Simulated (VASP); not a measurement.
# TiRh3 (Pm-3m) in VASP: single point with r2SCAN

Aim: the single point of TiRh3 with r2SCAN.

All numbers are computed with VASP 6.6.1; they aren't measurements. Logs are shortened: lines on timing, memory, paths and dates and some standing lists are left out, and cuts for length are marked.

### Step 1. The cell of the first run

It takes space group Pm-3m (No. 221, cubic). The conventional cell has a = 3.833 Å, b = 3.833 Å, c = 3.833 Å, α = 90.00°, β = 90.00°, γ = 90.00°. Within 3.6 Å of Ti (site symmetry m-3m) lie 12 Rh at 2.71 Å. Rh (site symmetry 4/mmm) has 4 Ti at 2.71 Å and 8 Rh at 2.71 Å within 3.6 Å.

### Step 2. Single point, r2SCAN (strained)

POSCAR reads:

```
TiRh3
1.0
    3.8328544800      0.0000000000      0.0000000000
    0.0000000000      3.8328544800      0.0000000000
    0.0000000000      0.0000000000      3.8328544800
Ti Rh
1 3
Direct
    0.0000000000      0.0000000000      0.0000000000
    0.0000000000      0.5000000000      0.5000000000
    0.5000000000      0.0000000000      0.5000000000
    0.5000000000      0.5000000000      0.0000000000
```

INCAR.step1 reads:

```
SYSTEM = TiRh3
PREC = Accurate
ENCUT = 680
ISMEAR = 0
SIGMA = 0.1
LREAL = .FALSE.
LASPH = .TRUE.
NELM = 120
NBANDS = 40
GGA = PE
ALGO = Normal
EDIFF = 1E-5
LWAVE = .TRUE.
LCHARG = .FALSE.
GGA_COMPAT = .FALSE.
```

INCAR.step2 reads:

```
SYSTEM = TiRh3
PREC = Accurate
ENCUT = 680
EDIFF = 1E-6
ISMEAR = 0
SIGMA = 0.1
LREAL = .FALSE.
LASPH = .TRUE.
NELM = 120
ALGO = Normal
ISIF = 2
LWAVE = .FALSE.
LCHARG = .FALSE.
METAGGA = R2SCAN
LMIXTAU = .TRUE.
NBANDS = 40
ISTART = 1
GGA_COMPAT = .FALSE.
```

KPOINTS reads:

```
Automatic mesh
0
G
  12 12 12
  0 0 0
```

Potentials or basis: VASP PAW PBE potentials, release 64 (Ti_sv, Rh_sv_GW).

Run with:

```console
cat potpaw_PBE.64/Ti_sv/POTCAR potpaw_PBE.64/Rh_sv_GW/POTCAR > POTCAR
cp INCAR.step1 INCAR
mpirun -np 1 vasp_std > vasp.out
cp INCAR.step2 INCAR
mpirun -np 1 vasp_std > vasp.out
```

OUTCAR:

```text
SYSTEM = TiRh3
   PREC = Accurate
   ENCUT = 680
   EDIFF = 1E-6
   ISMEAR = 0
   LREAL = .FALSE.
   LASPH = .TRUE.
   NELM = 120
   ISIF = 2
   METAGGA = R2SCAN
   ISTART = 1

 ion  position               nearest neighbor table
   1  0.000  0.000  0.000-   2 2.71   3 2.71   4 2.71   2 2.71   3 2.71   2 2.71   4 2.71   2 2.71
                             3 2.71   4 2.71   3 2.71   4 2.71
   2  0.000  0.500  0.500-   1 2.71   1 2.71   1 2.71   1 2.71
   3  0.500  0.000  0.500-   1 2.71   1 2.71   1 2.71   1 2.71
   4  0.500  0.500  0.000-   1 2.71   1 2.71   1 2.71   1 2.71

  LATTYP: Found a simple cubic cell.
 ALAT       =     3.8328544800

  Lattice vectors:

 A1 = (   3.8328544800,   0.0000000000,   0.0000000000)
 A2 = (   0.0000000000,   3.8328544800,   0.0000000000)
 A3 = (   0.0000000000,   0.0000000000,   3.8328544800)

Analysis of symmetry for initial positions (statically):
=====================================================================
 Subroutine PRICEL returns:
 Original cell was already a primitive cell.

 Routine SETGRP: Setting up the symmetry group for a
 simple cubic supercell.

 Subroutine GETGRP returns: Found 48 space group operations
 (whereof 48 operations were pure point group operations)
 out of a pool of 48 trial point group operations.

The static configuration has the point symmetry O_h .

Analysis of symmetry for dynamics (positions and initial velocities):
=====================================================================
 Subroutine PRICEL returns:
 Original cell was already a primitive cell.

 Routine SETGRP: Setting up the symmetry group for a
 simple cubic supercell.

 Subroutine GETGRP returns: Found 48 space group operations
 (whereof 48 operations were pure point group operations)
 out of a pool of 48 trial point group operations.

The dynamic configuration has the point symmetry O_h .

 Subroutine INISYM returns: Found 48 space group operations
 (whereof 48 operations are pure point group operations),
 and found     1 'primitive' translations

----------------------------------------------------------------------------------------

[... 91 lines left out ...]
   LNONCOLLINEAR =      F non collinear calculations
   LSORBIT =      F    spin-orbit coupling
   LASPH  =      T    aspherical Exc in radial PAW
   ENCUT  =  680.0 eV  49.98 Ry    7.07 a.u.   8.15  8.15  8.15*2*pi/ulx,y,z
   NELM   =    120;   NELMIN=  2; NELMDL=  0     # of ELM steps
   EDIFF  = 0.1E-05   stopping-criterion for ELM
   LREAL  =      F    real-space projection
   EDIFFG = 0.1E-04   stopping-criterion for IOM
   NSW    =      0    number of steps for IOM
   IBRION =     -1    ionic relax: 0-MD 1-quasi-New 2-CG
   NFREE  =      0    steps in history (QN), initial steepest desc. (CG)
   ISIF   =      2    stress and relaxation
   ISYM   =      2    0-nonsym 1-usesym 2-fastsym
   POTIM  = 0.5000    time-step for ionic-motion
   TEBEG  =    0.0;   TEEND  =   0.0 temperature during run
   PSTRESS=    0.0 pullay stress
   NELECT =      63.0000    total number of electrons
   NUPDOWN=      -1.0000    fix difference up-down
   EMIN   =  10.00;   EMAX   =-10.00  energy-range for DOS
   EFERMI =   0.00;   METHOD = LEGACY
   ISMEAR =     0;   SIGMA  =   0.10  broadening in eV -4-tet -1-fermi 0-gaus
   EFERMI_NEDOS =   21; number of points for ismear=-14 and -15
   IALGO  =     38    algorithm
   IMIX   =      4    mixing-type and parameters
     AMIX     =   0.40;   BMIX     =  1.00
     AMIX_MAG =   1.60;   BMIX_MAG =  1.00
  volume/ion in A,a.u.               =      14.08        95.00
  Fermi-wavevector in a.u.,A,eV,Ry     =   1.699545  3.211674 39.299794  2.888453
  Thomas-Fermi vector in A             =   2.779843
   LORBIT       =      0    0 simple, 1 ext, 2 COOP (PROOUT), +10 PAW based schemes
   METAGGA = R2SCAN    functional components
   LHFCALC =     F    Hartree Fock is set to
   AEXX    =    0.0000 exact exchange contribution
   IVDW    =     0    specifies the selected vdW correction
   LEPSILON=     F    determine dielectric tensor
   LRPA    =     F    only Hartree local field effects (RPA)
 non-spin polarized calculation
 Gauss-broadening in eV      SIGMA  =   0.10
  energy-cutoff  :      680.00
  volume of cell :       56.31
 maximum number of plane-waves:      2301
 NGX is ok and might be reduce to    36
   NGX = 17   NGY = 17   NGZ = 17

 number of electron      63.0000019 magnetization

 Free energy of the ion-electron system (eV)
  ---------------------------------------------------
  ext. energy  EPLUGINS =         0.00000000
  ---------------------------------------------------
  free energy    TOTEN  =       -85.49625197 eV

  energy without entropy =      -85.47929171  energy(sigma->0) =      -85.48777184

 E-fermi :  10.2397     XC(G=0): -14.7368

 val. band max:       10.2365882013   @ k =   0.3333   0.2500   0.1667
 cond. band min:      10.2459014710   @ k =   0.5000   0.0000   0.0000
 fundamental gap:      0.0093132697
 Fermi energy:        10.2397323817

 k-point     1 :       0.0000    0.0000    0.0000
  band No.  band energies     occupation
      1     -70.4539      2.00000
      2     -70.3415      2.00000
      3     -70.3415      2.00000
      4     -49.1987      2.00000
      5     -37.7296      2.00000
      6     -37.7296      2.00000
[... 1021 lines left out ...]
     39      15.4629      0.00000
     40      16.8707      0.00000

 [... further k-points ...]

------------------------ aborting loop because EDIFF is reached ----------------------------------------

  FORCE on cell =-STRESS in cart. coord.  units (eV):
  Direction    XX          YY          ZZ          XY          YZ          ZX
  --------------------------------------------------------------------------------------
  -------------------------------------------------------------------------------------
  Total       -0.6780631     -0.6780631     -0.6780631      0.0000000     -0.0000000      0.0000000
  in kB      -19.2936193    -19.2936193    -19.2936193      0.0000000     -0.0000000      0.0000000
  external PRESSURE =     -19.2936193 kB  Pullay stress =       0.0000000 kB

 VOLUME and BASIS-vectors are now :
 -----------------------------------------------------------------------------
  energy-cutoff  :      680.00
  volume of cell :       56.31
      direct lattice vectors                 reciprocal lattice vectors
     3.832854480  0.000000000  0.000000000     0.260902157  0.000000000  0.000000000
     0.000000000  3.832854480  0.000000000     0.000000000  0.260902157  0.000000000
     0.000000000  0.000000000  3.832854480     0.000000000  0.000000000  0.260902157

 POSITION                                       TOTAL-FORCE (eV/Angst)
 -----------------------------------------------------------------------------------
      0.00000      0.00000      0.00000         0.000000      0.000000      0.000000
      0.00000      1.91643      1.91643         0.000000      0.000000      0.000000
      1.91643      0.00000      1.91643         0.000000      0.000000      0.000000
      1.91643      1.91643      0.00000         0.000000      0.000000      0.000000
 -----------------------------------------------------------------------------------
    total drift:                                0.000000      0.000000      0.000000

  FREE ENERGIE OF THE ION-ELECTRON SYSTEM (eV)
  ---------------------------------------------------
  free  energy   TOTEN  =       -85.4962519679 eV

  energy  without entropy=      -85.4792917054  energy(sigma->0) =      -85.48777184
```

OUTCAR.step1:

```text
SYSTEM = TiRh3
   PREC = Accurate
   ENCUT = 680
   ISMEAR = 0
   LREAL = .FALSE.
   LASPH = .TRUE.
[... 1262 lines left out ...]
      0.00000      1.91643      1.91643         0.000000      0.000000      0.000000
      1.91643      0.00000      1.91643         0.000000      0.000000      0.000000
      1.91643      1.91643      0.00000         0.000000      0.000000      0.000000
 -----------------------------------------------------------------------------------
    total drift:                                0.000000      0.000000      0.000000

  FREE ENERGIE OF THE ION-ELECTRON SYSTEM (eV)
  ---------------------------------------------------
  free  energy   TOTEN  =       -29.5633959040 eV

  energy  without entropy=      -29.5450644118  energy(sigma->0) =      -29.55423016
```

OSZICAR.step1:

```text
N       E                     dE             d eps       ncg     rms          rms(c)
DAV:   1     0.155644008066E+04    0.15564E+04   -0.39693E+04  6728   0.240E+03
DAV:   2     0.156290038179E+03   -0.14002E+04   -0.13464E+04  6728   0.110E+03
DAV:   3    -0.207997065347E+02   -0.17709E+03   -0.15857E+03 10776   0.346E+02
DAV:   4    -0.339817645935E+02   -0.13182E+02   -0.12245E+02 11664   0.111E+02
DAV:   5    -0.344998208959E+02   -0.51806E+00   -0.51244E+00 10408   0.183E+01    0.101E+02
DAV:   6    -0.316823795239E+02    0.28174E+01   -0.25156E+01  9616   0.565E+01    0.304E+01
DAV:   7    -0.372682250304E+02   -0.55858E+01   -0.17147E+01 11768   0.482E+01    0.412E+01
DAV:   8    -0.303332182403E+02    0.69350E+01   -0.35269E+01 10576   0.544E+01    0.143E+01
DAV:   9    -0.297563475883E+02    0.57687E+00   -0.14570E+00  8792   0.971E+00    0.701E+00
DAV:  10    -0.295994192352E+02    0.15693E+00   -0.11472E-01 10088   0.303E+00    0.304E+00
DAV:  11    -0.295696497332E+02    0.29770E-01   -0.35300E-02  9600   0.169E+00    0.143E+00
DAV:  12    -0.295790436198E+02   -0.93939E-02   -0.68173E-02  8984   0.224E+00    0.147E+00
DAV:  13    -0.295650231443E+02    0.14020E-01   -0.16651E-02  9640   0.133E+00    0.627E-01
DAV:  14    -0.295633461008E+02    0.16770E-02   -0.41094E-03  8576   0.612E-01    0.895E-02
DAV:  15    -0.295634177750E+02   -0.71674E-04   -0.64040E-04 10320   0.173E-01    0.673E-02
DAV:  16    -0.295633943635E+02    0.23411E-04   -0.54298E-05  7888   0.666E-02    0.140E-02
DAV:  17    -0.295633959040E+02   -0.15405E-05   -0.68236E-06  4744   0.247E-02
   1 F= -.29563396E+02 E0= -.29554230E+02  d E =-.183315E-01
```

Run time: 8.5 min. Hardware: 1 thread of Intel Xeon 6975P-C (Granite Rapids), shared host; peak memory 0.41 GiB.

Results:

* Free energy: -85.4963 eV
* Pressure: -1.9 GPa
* Band gap on the k mesh: zero (an odd number of electrons rules out a gap without spin polarisation)

Levels at points of the mesh, in eV from the Fermi level:
```csv
k point,band 30,band 31,band 32,band 33,band 34,band 35
"(0.00, 0.00, 0.00)",1.36,1.36,1.36,2.75,2.75,3.35
"(0.50, 0.00, 0.00)",-1.16,-0.97,0.01,1.11,1.11,1.36
"(0.50, 0.50, 0.00)",-1.63,-1.14,-0.86,-0.73,1.51,1.51
"(0.50, 0.50, 0.50)",0.91,0.91,1.06,1.06,1.06,1.19
```

Caveat: the cell differs from its parent crystal (strained); the PAW data sets were made with another functional, which shifts forces and pressure a little.
